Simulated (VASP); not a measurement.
# ZrZn (Pm-3m) in VASP: further runs, part 2 of 2

VASP 6.6.1.

## 3. Relaxation of cell and atoms, PBEsol+D3(BJ), non-collinear spin, typed start

This run uses another cell than the first one, of 18.35 Å³/atom.

File INCAR:

```
  PREC = Accurate
  ENCUT = 600
  EDIFF = 1E-6
  ISMEAR = 1
  SIGMA = 0.1
  LREAL = False
  LASPH = True
  NELM = 150
  ALGO = Normal
  ISIF = 3
  LWAVE = False
  LCHARG = False
  LNONCOLLINEAR = True
  MAGMOM = 0.289 0.289 0.289 0 0 0
  LORBIT = 11
  LMAXMIX = 4
  GGA = PS
  IVDW = 12
  IBRION = 2
  NSW = 80
  EDIFFG = -0.005
```

File KPOINTS:

```
Automatic mesh
0
Gamma
  6 6 6
```

File POSCAR:

```
ZrZn
1.0
    3.3232991800      0.0000000000      0.0000000000
    0.0000000000      3.3232991800      0.0000000000
    0.0000000000      0.0000000000      3.3232991800
Zr Zn
1 1
Direct
    0.5000000000      0.5000000000      0.5000000000
    0.0000000000      0.0000000000      0.0000000000
```

Potentials or basis: VASP PAW PBE potentials, release 64 (Zr_sv, Zn).

The run is started by

```sh
> cat potpaw_PBE.64/Zr_sv/POTCAR potpaw_PBE.64/Zn/POTCAR > POTCAR
> mpirun -np 1 vasp_ncl > vasp.out
```

OUTCAR:

```text
PREC = Accurate
   ENCUT = 600
   EDIFF = 1E-6
   ISMEAR = 1
   LREAL = False
   LASPH = True
   NELM = 150
   ISIF = 3
   LNONCOLLINEAR = True
   LORBIT = 11
   GGA = PS
   IVDW = 12
   IBRION = 2
   NSW = 80
   EDIFFG = -0.005
 IVDW          = 12

 ion  position               nearest neighbor table
   1  0.500  0.500  0.500-   2 2.88   2 2.88   2 2.88   2 2.88   2 2.88   2 2.88   2 2.88   2 2.88

   2  0.000  0.000  0.000-   1 2.88   1 2.88   1 2.88   1 2.88   1 2.88   1 2.88   1 2.88   1 2.88

  LATTYP: Found a simple cubic cell.
 ALAT       =     3.3232991800

  Lattice vectors:

[... 425 lines left out ...]
      2     -41.2341      1.00000
      3     -19.1027      1.00000
      4     -19.1027      1.00000
      5     -19.1027      1.00000
      6     -19.1027      1.00000
[... 829 lines left out ...]
     31      13.0568      0.00000
     32      13.0568      0.00000

 [... further k-points ...]

------------------------ aborting loop because EDIFF is reached ----------------------------------------

 Edisp (eV)   -1.05438

 E8    (eV) :    -0.7409
[... 25 lines left out ...]
  FREE ENERGIE OF THE ION-ELECTRON SYSTEM (eV)
  ---------------------------------------------------
  free  energy   TOTEN  =       -12.3006343995 eV

  energy  without entropy=      -12.3001462514  energy(sigma->0) =      -12.30047168

 reached required accuracy - stopping structural energy minimisation

 total charge

# of ion       s       p       d       tot
------------------------------------------
    1        2.192   5.982   1.671   9.845
    2        0.686   0.579   9.694  10.959
--------------------------------------------------
tot          2.878   6.560  11.365  20.804

 magnetization (x)

# of ion       s       p       d       tot
------------------------------------------
    1        0.000   0.000  -0.000  -0.000
    2       -0.000   0.000  -0.000   0.000
--------------------------------------------------
tot          0.000   0.000  -0.000  -0.000

 magnetization (y)

# of ion       s       p       d       tot
------------------------------------------
    1        0.000   0.000  -0.000  -0.000
    2       -0.000   0.000  -0.000   0.000
--------------------------------------------------
tot          0.000   0.000  -0.000  -0.000

 magnetization (z)

# of ion       s       p       d       tot
------------------------------------------
    1        0.000   0.000  -0.000  -0.000
    2       -0.000   0.000  -0.000   0.000
--------------------------------------------------
tot          0.000   0.000  -0.000  -0.000
```

OSZICAR:

```text
N       E                     dE             d eps       ncg     rms          rms(c)
DAV:   1     0.261072164969E+03    0.26107E+03   -0.12839E+04  2584   0.214E+03
DAV:   2     0.159280262554E+02   -0.24514E+03   -0.23567E+03  2656   0.508E+02
DAV:   3    -0.887457413314E+01   -0.24803E+02   -0.23934E+02  3232   0.159E+02
[... 51 lines left out ...]
       N       E                     dE             d eps       ncg     rms          rms(c)
DAV:   1    -0.112463281750E+02    0.47536E-03   -0.15215E-03  3216   0.576E-01    0.743E-02
DAV:   2    -0.112462606402E+02    0.67535E-04   -0.28883E-04  2912   0.318E-01    0.261E-02
DAV:   3    -0.112462513174E+02    0.93229E-05   -0.48302E-05  3536   0.831E-02    0.121E-02
DAV:   4    -0.112462509844E+02    0.33299E-06   -0.57310E-06  3488   0.271E-02
   6 F= -.12300634E+02 E0= -.12300472E+02  d E =-.798231E-05  mag=    -0.0000    -0.0000    -0.0000
```

CONTCAR:

```text
ZrZn
   1.00000000000000
     3.2518263558535310    0.0000001241872490    0.0000001280838250
     0.0000001280838250    3.2518263558535310    0.0000001241872490
     0.0000001241872490    0.0000001280838250    3.2518263558535310
  Zr              Zn
     1     1
Direct
     0.5000000000000000    0.5000000000000000    0.5000000000000000
     0.0000000000000000    0.0000000000000000    0.0000000000000000

  0.00000000E+00  0.00000000E+00  0.00000000E+00
  0.00000000E+00  0.00000000E+00  0.00000000E+00
```

It took 6.2 min on 1 thread of Intel Xeon 6975P-C (Granite Rapids), shared host; peak memory 0.31 GiB.

Results:

| Quantity | Value |
| --- | --- |
| Free energy | -12.3006 eV |
| Relaxed volume | 17.19 Å³/atom |
| Relaxed cell | a = 3.252 Å, b = 3.252 Å, c = 3.252 Å, α = 90.00°, β = 90.00°, γ = 90.00° |
| Space group after relaxing (to 0.1 Å) | Pm-3m (No. 221) |
| Energy gained by relaxing | 28.4 meV/atom |
| Ionic steps | 6 |
| Pressure after relaxing | 0.0 GPa |
| Band gap on the k mesh | zero (bands 24 and 25 overlap by 0.22 eV) |
| Net moment | 0.00 μB per cell |
| Valence electrons inside the program's atomic spheres | Zr 9.85; Zn 10.96 |
| Dispersion energy per atom | -0.527 eV |

The path:
```
step  energy change (eV)  largest force (eV/Å)  pressure (GPa)  volume (Å³)
   1              0.0000                0.0000           -7.39        36.70
   2             -0.0052                0.0000            8.72        32.39
   3             -0.0567                0.0000           -0.07        34.40
   4             -0.0567                0.0000            0.10        34.35
   5             -0.0567                0.0000           -0.06        34.40
   6             -0.0567                0.0000            0.03        34.39
```

Final structure:
```
Zr Zn
1.0
     3.25183    0.00000    0.00000
     0.00000    3.25183    0.00000
     0.00000    0.00000    3.25183
Zr Zn
1 1
Direct
  0.50000 0.50000 0.50000
  0.00000 0.00000 0.00000
```

Moments on the atoms (μB; x, y, z):
```
Zr  0.00 0.00 0.00
Zn  0.00 0.00 0.00
```

Caveat: the PAW data sets were made with another functional, which shifts forces and pressure a little.
